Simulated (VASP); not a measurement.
# BiP with RPBE: from relaxation to properties

What structure does BiP take at this level, and what are its properties? The steps: rough relaxation of the start cell, relaxing cell and atoms (RPBE), second relaxation, density, ELF and potential (RPBE), bands along the symmetry lines (RPBE), total and projected DOS (RPBE), zone-centre phonons (RPBE), volume scan with RPBE and fit for RPBE. The cell is invented: it takes the structure of a Materials Project entry for Bi (space group 229 there), with some of its atoms replaced by other elements, volume scaled by an estimate. It may not be a known or stable phase. Left out of this account: 1 further run (bands with RPBE: it shows nothing beyond the runs told).

Calculated with VASP 6.6.1; RPBE; plane waves and PAW (Bi_d, P); invented cell.

### Step 1. Starting point

Before any relaxation, the start is as follows. It takes space group P4mm (No. 99, tetragonal). That holds within 0.01 Å; VASP, at its tighter tolerance, finds 2 operations. The conventional cell has a = 3.597 Å, b = 3.597 Å, c = 3.597 Å, α = 90.00°, β = 90.00°, γ = 90.00°. Nearest to Bi lie 8 P at 3.11 to 3.12 Å. Nearest to P lie 8 Bi at 3.11 to 3.12 Å. It derives from Bi. it takes the structure of a Materials Project entry for Bi (space group 229 there), with some of its atoms replaced by other elements, volume scaled by an estimate. Farther neighbours are not listed. That group holds within 0.01 Å; judged at 0.001 Å it is Cm (No. 8).

### Step 2. Rough relaxation of the start cell

The start is only an estimate, so a cheap relaxation brings it near a minimum before any careful run. RPBE by itself binds more weakly than PBE and expands cells.

Contents of INCAR:

```
SYSTEM = BiP
PREC = Normal
ENCUT = 400
EDIFF = 1E-05
NELM = 60
ISMEAR = 0
SIGMA = 0.05
LREAL = .FALSE.
ALGO = Fast
GGA = RP
NBANDS = 16
LORBIT = 11
LWAVE = .FALSE.
LCHARG = .FALSE.
IBRION = 2
NSW = 40
ISIF = 3
EDIFFG = -0.04
```

Contents of POSCAR:

```
BiP
1.0
    3.5971690000      0.0000000000      0.0000000000
    0.0000000000      3.5971690000      0.0000000000
    0.0000000000      0.0000000000      3.5971690000
Bi P
1 1
Direct
   -0.0028730000      0.0016370000      0.0006490000
    0.4985200000      0.5012200000      0.5002340000
```

Contents of KPOINTS:

```
Automatic mesh
0
Gamma
5 5 5
0 0 0
```

The projector-augmented-wave data sets are Bi_d and P (PBE family, release 64).

Started as:

```bash
$ mpirun -np 1 vasp_std
```

Output:

```text
[banner, memory and clock lines left out]
running    1 mpi-ranks, on    1 nodes
 distrk:  each k-point on    1 cores,    1 groups
 distr:  one band on    1 cores,    1 groups

 POSCAR found type information on POSCAR BiP
 POSCAR found :  2 types and       2 ions
|                                                                             |
|               ----> ADVICE to this user running VASP <----                  |
|                                                                             |
|     You enforced a specific xc type in the INCAR file but a different       |
|     [... a line on the potential file left out ...]
|     I HOPE YOU KNOW WHAT YOU ARE DOING!                                     |
|                                                                             |

 LDA part: xc-table for (Slater+PW92), standard interpolation
 POSCAR, INCAR and KPOINTS ok, starting setup
 FFT: planning ... GRIDC
 FFT: planning ... GRID_SOFT
 FFT: planning ... GRID
 WAVECAR not read
 entering main loop
       N       E                     dE             d eps       ncg     rms          rms(c)
DAV:   1     0.130618379884E+03    0.13062E+03   -0.89279E+03  1280   0.115E+03
DAV:   2    -0.540584159935E-01   -0.13067E+03   -0.12804E+03  1384   0.313E+02
DAV:   3    -0.776750959728E+01   -0.77135E+01   -0.76236E+01  1632   0.779E+01
DAV:   4    -0.791624216934E+01   -0.14873E+00   -0.14870E+00  1544   0.121E+01
DAV:   5    -0.792179405896E+01   -0.55519E-02   -0.55518E-02  1808   0.199E+00    0.358E+00
RMM:   6    -0.756742402828E+01    0.35437E+00   -0.39737E-01  1276   0.403E+00    0.203E+00
RMM:   7    -0.756693173701E+01    0.49229E-03   -0.49065E-02  1369   0.176E+00    0.116E+00
RMM:   8    -0.756688208666E+01    0.49650E-04   -0.13604E-02  1384   0.114E+00    0.143E-01
RMM:   9    -0.756711696365E+01   -0.23488E-03   -0.50902E-03  1551   0.519E-01    0.102E-01
RMM:  10    -0.756718053686E+01   -0.63573E-04   -0.72146E-04  1490   0.289E-01    0.352E-02
RMM:  11    -0.756720919658E+01   -0.28660E-04   -0.30038E-04  1392   0.130E-01    0.148E-02
RMM:  12    -0.756721229514E+01   -0.30986E-05   -0.50166E-05  1146   0.717E-02
   1 F= -.75672123E+01 E0= -.75653496E+01  d E =-.756721E+01
 curvature:   0.00 expect dE= 0.000E+00 dE for cont linesearch  0.000E+00
 trial: gam= 0.00000 g(F)=  0.126E-04 g(S)=  0.129E-01 ort = 0.000E+00 (trialstep = 0.100E+01)
 search vector abs. value=  0.129E-01
 bond charge predicted
       N       E                     dE             d eps       ncg     rms          rms(c)
DAV:   1    -0.773406978685E+01   -0.16686E+00   -0.46136E+00  1768   0.336E+01    0.216E+00
RMM:   2    -0.759671146343E+01    0.13736E+00   -0.22010E-01  1333   0.635E+00    0.937E-01
RMM:   3    -0.756822323370E+01    0.28488E-01   -0.12696E-01  1252   0.450E+00    0.123E-01
RMM:   4    -0.757022582434E+01   -0.20026E-02   -0.19118E-02  1501   0.114E+00    0.139E-01
RMM:   5    -0.757043102696E+01   -0.20520E-03   -0.19803E-03  1528   0.433E-01    0.998E-02
RMM:   6    -0.757051930948E+01   -0.88283E-04   -0.56260E-04  1404   0.247E-01    0.509E-02
RMM:   7    -0.757052675927E+01   -0.74498E-05   -0.15682E-04  1389   0.143E-01    0.168E-02
RMM:   8    -0.757053273505E+01   -0.59758E-05   -0.62578E-05  1232   0.775E-02
   2 F= -.75705327E+01 E0= -.75688197E+01  d E =-.332044E-02
 trial-energy change:   -0.003320  1 .order   -0.003295   -0.012887    0.006297
 step:   0.6717(harm=  0.6717)  dis= 0.00034  next Energy=    -7.571540 (dE=-0.433E-02)
 bond charge predicted
       N       E                     dE             d eps       ncg     rms          rms(c)
DAV:   1    -0.758934960781E+01   -0.18823E-01   -0.47664E-01  1536   0.103E+01    0.718E-01
RMM:   2    -0.757429045876E+01    0.15059E-01   -0.23512E-02  1334   0.205E+00    0.307E-01
RMM:   3    -0.757125880749E+01    0.30317E-02   -0.12899E-02  1248   0.141E+00    0.411E-02
RMM:   4    -0.757146608626E+01   -0.20728E-03   -0.18263E-03  1526   0.342E-01    0.457E-02
RMM:   5    -0.757149782435E+01   -0.31738E-04   -0.22050E-04  1453   0.141E-01    0.280E-02
RMM:   6    -0.757151852528E+01   -0.20701E-04   -0.73043E-05  1303   0.873E-02    0.134E-02
RMM:   7    -0.757152429377E+01   -0.57685E-05   -0.21978E-05   874   0.493E-02
   3 F= -.75715243E+01 E0= -.75697716E+01  d E =-.431200E-02
 curvature:  -0.34 expect dE=-0.137E-04 dE for cont linesearch -0.324E-05
 trial: gam= 0.00000 g(F)=  0.301E-04 g(S)=  0.108E-04 ort =-0.353E-03 (trialstep = 0.934E+00)
 search vector abs. value=  0.408E-04
 reached required accuracy - stopping structural energy minimisation
```

Run time: 14 s. Hardware: 1 MPI rank of Intel Xeon Platinum 8259CL at 2.50GHz (Skylake/Cascade Lake), shared host; peak memory 0.13 GiB.

The logs omit lines about the potential files and the build; timing stands in the text.

OUTCAR, selected parts (step 2):

```text
ion  position               nearest neighbor table
   1  0.997  0.002  0.001-   2 3.11   2 3.11   2 3.11   2 3.11   2 3.12   2 3.12   2 3.12   2 3.12

  LATTYP: Found a simple cubic cell.
 ALAT       =     3.5971690000

 Subroutine GETGRP returns: Found  2 space group operations
 (whereof  1 operations were pure point group operations)

The static configuration has the point symmetry C_1 .
 The point group associated with its full space group is C_1h.

 Found     39 irreducible k-points:

   k-points           NKPTS =     39   k-points in BZ     NKDIM =     39   number of bands    NBANDS=     16

   dimension x,y,z NGX =    18 NGY =   18 NGZ =   18
   dimension x,y,z NGXF=    36 NGYF=   36 NGZF=   36

   ENCUT  =  400.0 eV  29.40 Ry    5.42 a.u.   5.87  5.87  5.87*2*pi/ulx,y,z

   NELECT =      20.0000    total number of electrons

 k-points in reciprocal lattice and weights: Automatic mesh
   0.00000000  0.00000000  0.00000000       0.008
   0.20000000  0.00000000  0.00000000       0.016
   0.00000000  0.20000000  0.00000000       0.032
   0.40000000  0.00000000  0.00000000       0.016
   0.00000000  0.40000000  0.00000000       0.032
   0.20000000  0.20000000  0.00000000       0.032
   0.00000000  0.20000000  0.20000000       0.016
  -0.20000000  0.20000000  0.00000000       0.032
   0.00000000 -0.20000000  0.20000000       0.016
[...]
-0.40000000  0.40000000  0.40000000       0.016
  -0.40000000 -0.40000000  0.40000000       0.032

 average (electrostatic) potential at core
       1-103.6483       2 -80.7994

 E-fermi :   7.9563

 k-point     1 :       0.0000    0.0000    0.0000
  band No.  band energies     occupation
    ...
      6      -5.9634      2.00000
      7       1.0732      2.00000
      8       6.0364      2.00000
      9       6.0365      2.00000
     10       6.0366      2.00000
     11      11.7025      0.00000
     12      11.7029      0.00000
     13      13.5380      0.00000
     14      13.5380      0.00000
     15      13.5385      0.00000
    ...

 k-point     2 :       0.2000    0.0000    0.0000
  band No.  band energies     occupation
    ...
      6      -5.5328      2.00000
      7       0.0837      2.00000
      8       5.8735      2.00000
      9       6.4796      2.00000
     10       6.4796      2.00000
     11      11.3513      0.00000
     12      12.0446      0.00000
     13      12.3472      0.00000
     14      12.3474      0.00000
     15      14.2477      0.00000
    ...

 k-point     3 :       0.0000    0.2000    0.0000
  band No.  band energies     occupation
    ...
      6      -5.5328      2.00000
      7       0.0836      2.00000
      8       5.8735      2.00000
      9       6.4796      2.00000
     10       6.4797      2.00000
     11      11.3515      0.00000
     12      12.0432      0.00000
     13      12.3471      0.00000
     14      12.3487      0.00000
     15      14.2476      0.00000
    ...

  Total       -0.0123098     -0.0121305     -0.0121305     -0.0000527      0.0000607     -0.0000527
  in kB       -0.4151490     -0.4091028     -0.4091028     -0.0017766      0.0020465     -0.0017763
  external PRESSURE =      -0.4111182 kB  Pullay stress =       0.0000000 kB

  energy-cutoff  :      400.00
  volume of cell :       47.51
      direct lattice vectors                 reciprocal lattice vectors
     3.621753882  0.000000675  0.000000675     0.276109320 -0.000000051 -0.000000051
     0.000000675  3.621752933 -0.000007633    -0.000000051  0.276109392  0.000000582
     0.000000675 -0.000007633  3.621752933    -0.000000051  0.000000582  0.276109392

 POSITION                                       TOTAL-FORCE (eV/Angst)
 -----------------------------------------------------------------------------------
      3.61100      0.00604      0.00246        -0.016199      0.004956      0.004956
      1.80586      1.81519      1.81161         0.016199     -0.004956     -0.004956
 -----------------------------------------------------------------------------------
    total drift:                               -0.008565      0.003424      0.002150

  FREE ENERGIE OF THE ION-ELECTRON SYSTEM (eV)
  ---------------------------------------------------
  free  energy   TOTEN  =        -7.5715242938 eV

  energy  without entropy=       -7.5680189433  energy(sigma->0) =       -7.56977162

 reached required accuracy - stopping structural energy minimisation

 total charge
# of ion       s       p       d       tot
------------------------------------------
    1        1.596   1.082   9.947  12.626
    2        1.122   1.285   0.000   2.407
--------------------------------------------------
tot          2.718   2.367   9.947  15.032

[... 3 further parts left out ...]
```

CONTCAR:

```
BiP
   1.00000000000000
     3.6217538818864274    0.0000006753048354    0.0000006753048354
     0.0000006748189385    3.6217529328663183   -0.0000076332573635
     0.0000006748189385   -0.0000076332573635    3.6217529328663183
  Bi              P
     1     1
Direct
     0.9970320415994062    0.0016662941387775    0.0006782941387779
     0.4986149584005920    0.5011907058612285    0.5002047058612239
```

The k-mesh is coarse for a metal. This relaxation is a rough one on cheap settings, only to bring the start near its minimum. The PAW data sets were made with PBE, which is usual practice but a small mismatch for other functionals. The run keeps the 2 symmetry operations of its start, so it cannot find a distortion of lower symmetry.

Relaxation path:

```csv
step,energy less that of the first step (eV),largest force (eV/Å),pressure (GPa),volume (Å³)
1,0.0000,0.0114,1.45,46.55
2,-0.0033,0.0084,-0.69,47.98
3,-0.0043,0.0176,-0.04,47.51
```

```csv
cell as run,before,after,change
a (Å),3.597,3.622,+0.7 %
b (Å),3.597,3.622,+0.7 %
c (Å),3.597,3.622,+0.7 %
volume (Å³/atom),23.27,23.75,+2.1 %
```

The relaxed structure:

```
Bi P
1.0
     3.62175    0.00000    0.00000
     0.00000    3.62175   -0.00001
     0.00000   -0.00001    3.62175
Bi P
1 1
Direct
  0.99703 0.00167 0.00068
  0.49861 0.50119 0.50020
```

This step gave:

```yaml
electrons: 20
bands: 16
irreducible_k_points: 39
symmetry_operations: 2
free_energy_toten: -7.572 eV
energy_at_zero_smearing: -7.570 eV
fermi_energy: 7.956 eV
pressure: -0.04111 GPa
metallic: yes
scf_cycles_over_all_ionic_steps: 27
```

It ends with a largest force of 0.018 eV/Å and a pressure of -0.04 GPa.

(Continued in part 2 of 5.)

[Lines on the potential files, build, host, timing and source positions are cut from VASP's logs without a mark.]

[Logs are printed without paths, hosts, clocks, repeated set-up lines and the standing remarks that a program may print on its own settings, such as how far it seeks lower states.]

[Hosts, paths, dates, database ids (printed as entryN), source tags and the programs' standing remarks are cut or masked in the printed files.]

[A measured line is paired with the nearest computed mode of its activity, which favours agreement.]

[In band tables of VASP the shares of atoms and orbitals are scaled to a sum of 1 inside the atoms' spheres.]
